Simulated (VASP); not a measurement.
# P4Au4O15 (a cell with a defect) in VASP: notebook

Runs on P4Au4O15 (a cell with a defect). Level: PBEsol. Tasks: single point.

All numbers are computed with VASP 6.6.1; they aren't measurements. Logs are shortened: lines on timing, memory, paths and dates and some standing lists are left out, and cuts for length are marked.

### Step 1. The crystal as given

The cell holds a defect, 23 atoms: a = 7.672 Å, b = 5.987 Å, c = 7.646 Å, α = 90.00°, β = 98.56°, γ = 90.00°.

The cell was built by a generator and needn't be a form met in nature.

### Step 2. Single point, PBEsol, collinear spin, twin_end start

File INCAR:

```
SYSTEM = P4Au4O15
PREC = Accurate
ENCUT = 520
EDIFF = 1E-6
ISMEAR = -1
SIGMA = 0.01
LREAL = Auto
LASPH = .TRUE.
NELM = 150
ALGO = Normal
ISIF = 2
LWAVE = .FALSE.
LCHARG = .FALSE.
ISPIN = 2
MAGMOM = 0.01 0 0 0 0.2 0.03 0.31 0.03 -0.05 0.09 0.15 -0.02 0.06 0.09 0.14 0.03 0.05 -0.13 -0.11 0.01 0.07 -0.03 0.02
LORBIT = 11
NUPDOWN = 1.0
LMAXMIX = 4
GGA = PS
NBANDS = 98
NELECT = 153.0
```

File KPOINTS:

```
regular mesh
0
G
  1 1 1
  0 0 0
```

File POSCAR:

```
P4Au4O15
1.0
    7.6712221900      0.0000000000     -0.0797919500
    0.0000000000      5.9871243200      0.0000000000
   -1.0596164100      0.0000000000      7.5718647200
P Au O
4 4 15
Direct
   -0.0127586071      0.0492619740      0.2358741982
    0.5019568933      0.5737062774      0.2565296238
   -0.0084725239      0.9119293350      0.7438278886
    0.5194709551      0.4749707017      0.7860917896
    0.2491481855      0.7496144400      0.4996105484
    0.7714088541      0.2780925556      0.5055466919
    0.2585442762      0.2336139782      0.0053527451
    0.7110854222      0.7190958280     -0.0308787156
    0.0228790307      0.2047366649      0.0825233372
    0.5002977348      0.7171646469      0.0856673378
    0.4769799223      0.7361284347      0.4110228187
    0.9817217165      0.1933841398      0.4056140318
    0.4918791102      0.2841705478      0.9158685556
    0.9381023429      0.7366504721      0.8776269887
    0.0166066494      0.7680115119      0.5782271968
    0.5705884958      0.3758171200      0.6148610786
    0.3440208034      0.4117895007      0.2281076698
    0.8134163730      0.9279174266      0.1838134417
    0.1530370703      0.8949704339      0.2733791132
    0.6901337063      0.4709224166      0.2989005682
    0.1699091605      0.0275892030      0.8015384798
    0.3459425962      0.6070054860      0.7308219207
    0.8291594678      0.0678905968      0.7026460436
```

Potentials or basis: VASP PAW PBE potentials, release 64 (P, Au, O).

Run with:

```sh
cat potpaw_PBE.64/P/POTCAR potpaw_PBE.64/Au/POTCAR potpaw_PBE.64/O/POTCAR > POTCAR
mpirun -np 1 vasp_gam > vasp.out
```

OUTCAR:

```text
SYSTEM = P4Au4O15
   PREC = Accurate
   ENCUT = 520
   EDIFF = 1E-6
   ISMEAR = -1
   LREAL = Auto
   LASPH = .TRUE.
   NELM = 150
   ISIF = 2
   ISPIN = 2
   LORBIT = 11
   NUPDOWN = 1.0
   GGA = PS
   NELECT = 153.0

 ion  position               nearest neighbor table
   1  0.987  0.049  0.236-  18 1.52   9 1.55  19 1.56  12 1.56   7 3.12   6 3.14   5 3.18
   2  0.502  0.574  0.257-  17 1.54  20 1.56  10 1.56  11 1.56   8 3.03   5 3.07   6 3.14   7 3.20

   3  0.992  0.912  0.744-  21 1.54  23 1.55  14 1.56  15 1.57   5 3.07   8 3.17   6 3.17   7 3.27

   4  0.519  0.475  0.786-  16 1.54  13 1.55  22 1.55   8 2.38   7 3.15   5 3.23
   5  0.249  0.750  0.500-  11 1.97  15 1.97  19 1.98  22 2.00   2 3.07   3 3.07   1 3.18   4 3.23

   6  0.771  0.278  0.506-  16 1.95  12 1.95  23 1.96  20 1.98   2 3.14   1 3.14   3 3.17
   7  0.259  0.234  0.005-   9 1.99  21 2.02  13 2.03  17 2.03   1 3.12   4 3.15   2 3.20   3 3.27

   8  0.711  0.719  0.969-  10 1.96  14 1.97  18 2.12   4 2.38   2 3.03   3 3.17
   9  0.023  0.205  0.083-   1 1.55   7 1.99
  10  0.500  0.717  0.086-   2 1.56   8 1.96
  11  0.477  0.736  0.411-   2 1.56   5 1.97
  12  0.982  0.193  0.406-   1 1.56   6 1.95
  13  0.492  0.284  0.916-   4 1.55   7 2.03
  14  0.938  0.737  0.878-   3 1.56   8 1.97
  15  0.017  0.768  0.578-   3 1.57   5 1.97
  16  0.571  0.376  0.615-   4 1.54   6 1.95
  17  0.344  0.412  0.228-   2 1.54   7 2.03
  18  0.813  0.928  0.184-   1 1.52   8 2.12
  19  0.153  0.895  0.273-   1 1.56   5 1.98
  20  0.690  0.471  0.299-   2 1.56   6 1.98
  21  0.170  0.028  0.802-   3 1.54   7 2.02
  22  0.346  0.607  0.731-   4 1.55   5 2.00
  23  0.829  0.068  0.703-   3 1.55   6 1.96

  LATTYP: Found a simple monoclinic cell.
 ALAT       =     7.6456472763
 B/A-ratio  =     0.7830761875
 C/A-ratio  =     1.0033993040
 COS(beta)  =    -0.1488838394

  Lattice vectors:

 A1 = (  -1.0596164100,   0.0000000000,   7.5718647200)
 A2 = (   0.0000000000,  -5.9871243200,   0.0000000000)
 A3 = (   7.6712221900,   0.0000000000,  -0.0797919500)

Analysis of symmetry for initial positions (statically):
=====================================================================
 Subroutine PRICEL returns:
 Original cell was already a primitive cell.

 Routine SETGRP: Setting up the symmetry group for a
 simple monoclinic supercell.

 Subroutine GETGRP returns: Found  1 space group operations
 (whereof  1 operations were pure point group operations)
 out of a pool of  4 trial point group operations.

The static configuration has the point symmetry C_1 .

Analysis of symmetry for dynamics (positions and initial velocities):
=====================================================================
 Subroutine PRICEL returns:
 Original cell was already a primitive cell.

 Routine SETGRP: Setting up the symmetry group for a
 simple monoclinic supercell.

 Subroutine GETGRP returns: Found  1 space group operations
 (whereof  1 operations were pure point group operations)
 out of a pool of  4 trial point group operations.

The dynamic configuration has the point symmetry C_1 .

Analysis of structural, dynamic, and magnetic symmetry:
=====================================================================
 Subroutine PRICEL returns:
 Original cell was already a primitive cell.

 Routine SETGRP: Setting up the symmetry group for a
 simple monoclinic supercell.

 Subroutine GETGRP returns: Found  1 space group operations
 (whereof  1 operations were pure point group operations)
 out of a pool of  4 trial point group operations.

The overall configuration has the point symmetry C_1 .

 Subroutine INISYM returns: Found  1 space group operations
 (whereof  1 operations are pure point group operations),
 and found     1 'primitive' translations

----------------------------------------------------------------------------------------

                                     Primitive cell

  volume of cell :     347.2586

  direct lattice vectors                    reciprocal lattice vectors
     7.671222190  0.000000000 -0.079791950     0.130547348  0.000000000  0.018268963
     0.000000000  5.987124320  0.000000000     0.000000000  0.167025094  0.000000000
    -1.059616410  0.000000000  7.571864720     0.001375702  0.000000000  0.132260381

  length of vectors
     7.671637155  5.987124320  7.645647276     0.131819442  0.167025094  0.132267536

  position of ions in fractional coordinates (direct lattice)
     0.987241393  0.049261974  0.235874198
     0.501956893  0.573706277  0.256529624
     0.991527476  0.911929335  0.743827889
     0.519470955  0.474970702  0.786091790
     0.249148185  0.749614440  0.499610548
     0.771408854  0.278092556  0.505546692
[... 15 lines left out ...]
     0.345942596  0.607005486  0.730821921
     0.829159468  0.067890597  0.702646044

  ion indices of the primitive-cell ions
   primitive index   ion index
                 1           1
                 2           2
                 3           3
                 4           4
                 5           5
                 6           6
[... 15 lines left out ...]
                22          22
                23          23

----------------------------------------------------------------------------------------

 KPOINTS: regular mesh

Automatic generation of k-mesh.
 Grid dimensions read from file:
 generate k-points for:    1    1    1

 Generating k-lattice:

  Cartesian coordinates                     Fractional coordinates (reciprocal lattice)
     0.130547348  0.000000000  0.018268963     1.000000000  0.000000000  0.000000000
     0.000000000  0.167025094  0.000000000     0.000000000  1.000000000  0.000000000
     0.001375702  0.000000000  0.132260381     0.000000000  0.000000000  1.000000000

  Length of vectors
     0.131819442  0.167025094  0.132267536

  Shift w.r.t. Gamma in fractional coordinates (k-lattice)
     0.000000000  0.000000000  0.000000000

 Subroutine IBZKPT returns following result:
 ===========================================

 Found      1 irreducible k-points:

 Following reciprocal coordinates:
            Coordinates               Weight
  0.000000  0.000000  0.000000      1.000000
   k-points           NKPTS =      1   k-points in BZ     NKDIM =      1   number of bands    NBANDS=     98
[... 6 lines left out ...]
   NGXF,Y,Z  is equivalent  to a cutoff of  26.00, 26.66, 26.09 a.u.
 SYSTEM =  P4Au4O15
   PREC   = accura    normal or accurate (medium, high low for compatibility)
   ISTART =      0    job   : 0-new  1-cont  2-samecut
   ICHARG =      2    charge: 1-file 2-atom 10-const
   ISPIN  =      2    spin polarized calculation?
   LNONCOLLINEAR =      F non collinear calculations
   LSORBIT =      F    spin-orbit coupling
   LASPH  =      T    aspherical Exc in radial PAW
   ENCUT  =  520.0 eV  38.22 Ry    6.18 a.u.  14.26 11.13 14.22*2*pi/ulx,y,z
   NELM   =    150;   NELMIN=  2; NELMDL= -5     # of ELM steps
   EDIFF  = 0.1E-05   stopping-criterion for ELM
   LREAL  =      T    real-space projection
   EDIFFG = 0.1E-04   stopping-criterion for IOM
   NSW    =      0    number of steps for IOM
   IBRION =     -1    ionic relax: 0-MD 1-quasi-New 2-CG
   NFREE  =      0    steps in history (QN), initial steepest desc. (CG)
   ISIF   =      2    stress and relaxation
   ISYM   =      2    0-nonsym 1-usesym 2-fastsym
   POTIM  = 0.5000    time-step for ionic-motion
   TEBEG  =    0.0;   TEEND  =   0.0 temperature during run
   PSTRESS=    0.0 pullay stress
   NELECT =     153.0000    total number of electrons
   NUPDOWN=       1.0000    fix difference up-down
   EMIN   =  10.00;   EMAX   =-10.00  energy-range for DOS
   EFERMI =   0.00;   METHOD = LEGACY
   ISMEAR =    -1;   SIGMA  =   0.01  broadening in eV -4-tet -1-fermi 0-gaus
   EFERMI_NEDOS =   21; number of points for ismear=-14 and -15
   IALGO  =     38    algorithm
   IMIX   =      4    mixing-type and parameters
     AMIX     =   0.40;   BMIX     =  1.00
     AMIX_MAG =   1.60;   BMIX_MAG =  1.00
  volume/ion in A,a.u.               =      15.10       101.89
  Fermi-wavevector in a.u.,A,eV,Ry     =   1.245721  2.354072 21.113820  1.551822
  Thomas-Fermi vector in A             =   2.379931
   LORBIT       =     11    0 simple, 1 ext, 2 COOP (PROOUT), +10 PAW based schemes
   GGA     = PS    functional components
   LHFCALC =     F    Hartree Fock is set to
   AEXX    =    0.0000 exact exchange contribution
   IVDW    =     0    specifies the selected vdW correction
   LEPSILON=     F    determine dielectric tensor
   LRPA    =     F    only Hartree local field effects (RPA)
 spin polarized calculation
  energy-cutoff  :      520.00
  volume of cell :      347.26
 maximum number of plane-waves:      4673
 NGX is ok and might be reduce to    60
   NGX = 29   NGY = 23   NGZ = 29

 number of electron     153.0000002 magnetization       1.0000015

 Free energy of the ion-electron system (eV)
  ---------------------------------------------------
  ext. energy  EPLUGINS =         0.00000000
  ---------------------------------------------------
  free energy    TOTEN  =      -147.76624920 eV

  energy without entropy =     -147.76624688  energy(sigma->0) =     -147.76624804

 E-fermi :   0.9359     XC(G=0):  -9.1765

 val. band max:        0.8262872271   @ k =   0.0000   0.0000   0.0000
 cond. band min:       1.0518048730   @ k =   0.0000   0.0000   0.0000
 fundamental gap:      0.2255176459
 Fermi energy:         1.0853126470

 spin component 1

 k-point     1 :       0.0000    0.0000    0.0000
  band No.  band energies     occupation
      1     -20.1654      1.00000
      2     -19.9363      1.00000
      3     -19.6031      1.00000
      4     -19.4896      1.00000
      5     -17.9965      1.00000
      6     -17.9082      1.00000
[... 80 lines left out ...]
     87       8.1519      0.00000
     88       8.5468      0.00000
 Fermi energy:         0.9358790412

 spin component 2

 k-point     1 :       0.0000    0.0000    0.0000
  band No.  band energies     occupation
      1     -20.0944      1.00000
      2     -19.8611      1.00000
      3     -19.5581      1.00000
      4     -19.4475      1.00000
      5     -17.8786      1.00000
      6     -17.8420      1.00000
[... 80 lines left out ...]
     87       8.1779      0.00000
     88       8.5640      0.00000
 [bands above 88 left out]

------------------------ aborting loop because EDIFF is reached ----------------------------------------

  FORCE on cell =-STRESS in cart. coord.  units (eV):
  Direction    XX          YY          ZZ          XY          YZ          ZX
  --------------------------------------------------------------------------------------
  -------------------------------------------------------------------------------------
  Total      -11.0843807    -12.0709591    -11.0036077     -2.1392708     -2.8555835     -2.7942029
  in kB      -51.1409687    -55.6928309    -50.7682992     -9.8701390    -13.1750531    -12.8918565
  external PRESSURE =     -52.5340329 kB  Pullay stress =       0.0000000 kB

 VOLUME and BASIS-vectors are now :
 -----------------------------------------------------------------------------
  energy-cutoff  :      520.00
  volume of cell :      347.26
      direct lattice vectors                 reciprocal lattice vectors
     7.671222190  0.000000000 -0.079791950     0.130547348  0.000000000  0.018268963
     0.000000000  5.987124320  0.000000000     0.000000000  0.167025094  0.000000000
    -1.059616410  0.000000000  7.571864720     0.001375702  0.000000000  0.132260381

 POSITION                                       TOTAL-FORCE (eV/Angst)
 -----------------------------------------------------------------------------------
      7.32341      0.29494      1.70723        -0.244227     -0.775413      0.294869
      3.57880      3.43485      1.90236         0.417727      0.100837     -0.201054
      6.81806      5.45983      5.55305        -0.451250     -0.005809      0.137894
      3.15202      2.84371      5.91073         0.245640      0.429099     -0.191165
      1.38188      4.48803      3.76310         0.003235      0.141737     -0.166472
      5.38196      1.66497      3.76638         0.055817     -0.029082     -0.097492
[... 15 lines left out ...]
      1.87941      3.63422      5.50608        -0.127055      0.025923     -0.175083
      5.61613      0.40647      5.25418         0.068359     -0.063555      0.005871
 -----------------------------------------------------------------------------------
    total drift:                               -0.008207      0.001276      0.008398

  FREE ENERGIE OF THE ION-ELECTRON SYSTEM (eV)
  ---------------------------------------------------
  free  energy   TOTEN  =      -147.7662492024 eV

  energy  without entropy=     -147.7662468767  energy(sigma->0) =     -147.76624804

 total charge

# of ion       s       p       d       tot
------------------------------------------
    1        0.916   1.505   0.000   2.421
    2        0.916   1.494   0.000   2.410
    3        0.913   1.492   0.000   2.405
    4        0.939   1.443   0.000   2.382
    5        0.576   0.491   8.494   9.560
    6        0.586   0.511   8.510   9.607
[... 15 lines left out ...]
   22        1.566   3.502   0.000   5.068
   23        1.567   3.517   0.000   5.083
--------------------------------------------------
tot         29.487  60.359  34.051 123.897

 magnetization (x)

# of ion       s       p       d       tot
------------------------------------------
    1       -0.001  -0.001   0.000  -0.002
    2       -0.001  -0.004   0.000  -0.005
    3       -0.001  -0.004   0.000  -0.006
    4       -0.001  -0.002   0.000  -0.002
    5        0.000  -0.001   0.079   0.078
    6       -0.001  -0.001   0.057   0.056
[... 15 lines left out ...]
   22        0.000   0.014   0.000   0.014
   23        0.001   0.016   0.000   0.017
--------------------------------------------------
tot          0.014   0.651   0.228   0.893
```

Run time: 2.5 min. Hardware: 1 thread of Intel Xeon Platinum 8259CL at 2.50GHz (Skylake/Cascade Lake), shared host; peak memory 0.53 GiB.

Results:

```
Free energy                                           : -147.7662 eV
Largest force                                         : 1.013 eV/Å
Net moment                                            : 1.00 μB per cell
Site moments                                          : P -0.00, -0.01; Au +0.08, +0.06, +0.03, +0.07; O +0.04, +0.08, +0.11, +0.06, +0.03, +0.01, +0.02 μB
Valence electrons inside the program's atomic spheres : P 2.42, 2.41, 2.40, 2.38; Au 9.56, 9.61, 9.46, 9.60; O 5.06, 5.07, 5.05, 5.10, 5.08
```

Forces in eV/Å, atoms in the order of the input:
```
P   -0.244 -0.775  0.295
P    0.418  0.101 -0.201
P   -0.451 -0.006  0.138
P    0.246  0.429 -0.191
Au   0.003  0.142 -0.166
Au   0.056 -0.029 -0.097
Au  -0.243  0.091  0.286
Au   0.042  0.080  0.172
O    0.772  0.231 -0.613
O   -0.060 -0.037 -0.026
O   -0.308 -0.006  0.152
O    0.021  0.112  0.149
O   -0.635 -0.349  0.301
O    0.059  0.033 -0.056
O    0.293  0.026 -0.040
O   -0.087 -0.039  0.026
O   -0.371 -0.582 -0.542
O   -0.090  0.149 -0.169
O    0.264 -0.102  0.244
O   -0.096  0.056  0.025
O    0.469  0.512  0.485
O   -0.127  0.026 -0.175
O    0.068 -0.064  0.006
```

Caveat: the cell carries a net charge on a neutralising background, which shifts energy and pressure; the cell is charged against a uniform background, so pressure and absolute levels hang on convention; the PAW data sets were made with another functional, which shifts forces and pressure a little; the total moment is fixed, so each spin has its own Fermi level. Spin-orbit coupling is left out, which matters for the levels of Au.

### Step 3. Single point, PBEsol, collinear spin, twin_end start

File INCAR:

```
  ALGO = Normal
  EDIFF = 1E-7
  ENCUT = 520
  GGA = PS
  ISIF = 2
  ISMEAR = -1
  ISPIN = 2
  LASPH = True
  LCHARG = True
  LELF = True
  LMAXMIX = 4
  LORBIT = 11
  LREAL = Auto
  LVHAR = True
  LWAVE = False
  MAGMOM = 0 0 0 0 0.07 0.05 0.04 0.05 0.05 0.07 0.1 0.07 0.04 0.1 0.1 0.05 0.01 0.01 0.01 0.02 0.01 0.01 0.01
  NBANDS = 98
  NELECT = 153.0
  NELM = 150
  NUPDOWN = 1.0
  PREC = Accurate
  SIGMA = 0.01
```

File KPOINTS:

```
k-points
0
Gamma
  1 1 1
```

File POSCAR:

```
P4Au4O15
1.0
    7.6712221900      0.0000000000     -0.0797919500
    0.0000000000      5.9871243200      0.0000000000
   -1.0596164100      0.0000000000      7.5718647200
P Au O
4 4 15
Direct
   -0.0135669175      0.0422039454      0.2356475097
    0.5003029007      0.5680656958      0.2529720581
   -0.0055715675      0.9191346448      0.7484806139
    0.5202729268      0.4782485654      0.7855200451
    0.2489680728      0.7491609993      0.4996480400
    0.7716646575      0.2771235170      0.5044104943
    0.2584451901      0.2336041481      0.0061922384
    0.7112248321      0.7211680414     -0.0301721263
    0.0280787333      0.1945997870      0.0799527040
    0.4979199456      0.7127696234      0.0830602728
    0.4729537518      0.7272530103      0.4089644241
    0.9818740223      0.1926656877      0.4030995738
    0.4853850609      0.2877675379      0.9153570604
    0.9412168684      0.7444222490      0.8821330912
    0.0208666163      0.7768566695      0.5822934619
    0.5703465590      0.3705917003      0.6163845187
    0.3423520120      0.4042007745      0.2244346956
    0.8074042844      0.9359352466      0.1793639446
    0.1498819125      0.8854634205      0.2740250156
    0.6880226644      0.4665829416      0.2963297017
    0.1743247744      0.0356549165      0.8043001003
    0.3470850994      0.6103735536      0.7286367309
    0.8331317731      0.0754225542      0.7062010963
```

Potentials or basis: VASP PAW PBE potentials, release 64 (P, Au, O).

Run with:

```sh
cat potpaw_PBE.64/P/POTCAR potpaw_PBE.64/Au/POTCAR potpaw_PBE.64/O/POTCAR > POTCAR
mpirun -np 1 vasp_gam > vasp.out
```

It took 3 min on 1 thread of Intel Xeon Platinum 8259CL at 2.50GHz (Skylake/Cascade Lake), shared host; peak memory 0.53 GiB.

Results (log left out):

* Free energy: -147.8814 eV
* Largest force: 0.039 eV/Å
* Net moment: 1.00 μB per cell
* Site moments: P -0.00, -0.01; Au +0.08, +0.05, +0.04, +0.06; O +0.05, +0.07, +0.10, +0.01, +0.02 μB
* Valence electrons inside the program's atomic spheres: P 2.41, 2.40, 2.37; Au 9.61, 9.60, 9.57; O 5.06, 5.07, 5.09, 5.08, 5.10

Forces on the atoms (eV/Å):
```
P   -0.003  0.004  0.006
P    0.000  0.001  0.008
P    0.006  0.005  0.010
P    0.029  0.011  0.002
Au   0.003 -0.006  0.020
Au  -0.015  0.018  0.002
Au   0.036  0.001 -0.011
Au   0.010  0.008 -0.001
O   -0.032 -0.009  0.000
O   -0.019  0.004 -0.012
O    0.026 -0.002  0.003
O    0.037 -0.010 -0.007
O   -0.005 -0.014  0.020
O   -0.002 -0.005  0.001
O   -0.026 -0.006  0.000
O   -0.006  0.011  0.007
O   -0.002  0.009  0.007
O   -0.018 -0.022 -0.023
O   -0.001  0.014 -0.029
O    0.008  0.008 -0.013
O   -0.007 -0.012 -0.005
O   -0.012  0.004  0.001
O   -0.007 -0.014  0.012
```

Caveat: the cell carries a net charge on a neutralising background, which shifts energy and pressure; the cell is charged against a uniform background, so pressure and absolute levels hang on convention; the PAW data sets were made with another functional, which shifts forces and pressure a little; the total moment is fixed, so each spin has its own Fermi level. The run has no spin-orbit coupling, so splittings on Au are missing.
